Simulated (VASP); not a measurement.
Write the native input for VASP 6.6.1 that does the following.

```
Task                   : single point
Functional             : PBEsol
Potentials or basis    : VASP PAW PBE potentials, release 64 (Y_sv, Tl_d)
Cutoff                 : 520 eV
k mesh                 : 12 × 12 × 12
Occupations            : fermi-dirac, width 0.1 eV
Spin                   : no spin polarisation
Dipole correction      : no
Further INCAR settings : ALGO = Normal; EDIFF = 1e-07; NBANDS = 19
```

The structure of YTl lies in POSCAR:

```
YTl
1.0
    3.6681609702      0.0000000000      0.0000000000
    0.0000000000      3.6681609702      0.0000000000
    0.0000000000      0.0000000000      3.6681609702
Y Tl
1 1
Direct
    0.5000000000      0.5000000000      0.5000000000
    0.0000000000      0.0000000000      0.0000000000
```

The input as run:

INCAR

```
PREC = Accurate ; ENCUT = 520
EDIFF = 1E-7 ; ISMEAR = -1
SIGMA = 0.1 ; LREAL = False
LASPH = True ; NELM = 80
ALGO = Normal ; ISIF = 2
LWAVE = False ; LCHARG = False
GGA = PS ; NBANDS = 19
```

KPOINTS

```
regular mesh
0
Gamma
  12 12 12
```

Potentials or basis: VASP PAW PBE potentials, release 64 (Y_sv, Tl_d).

The run is started by

```bash
$ cat potpaw_PBE.64/Y_sv/POTCAR potpaw_PBE.64/Tl_d/POTCAR > POTCAR
$ mpirun -np 1 vasp_std > vasp.out
```

Results of the run:

| Property | Result |
| --- | --- |
| Pressure | 3.9 GPa |
| Band gap on the k mesh | zero (bands 12 and 13 overlap by 2.85 eV) |

Caveat: the cell stands under pressure; the PAW data sets were made with another functional, which shifts forces and pressure a little; spin-orbit coupling is left out, which moves the levels of the heavy elements.

Wall time 32 s on 1 thread of Intel Xeon 8481C (shared host), peak memory 0.24 GiB.
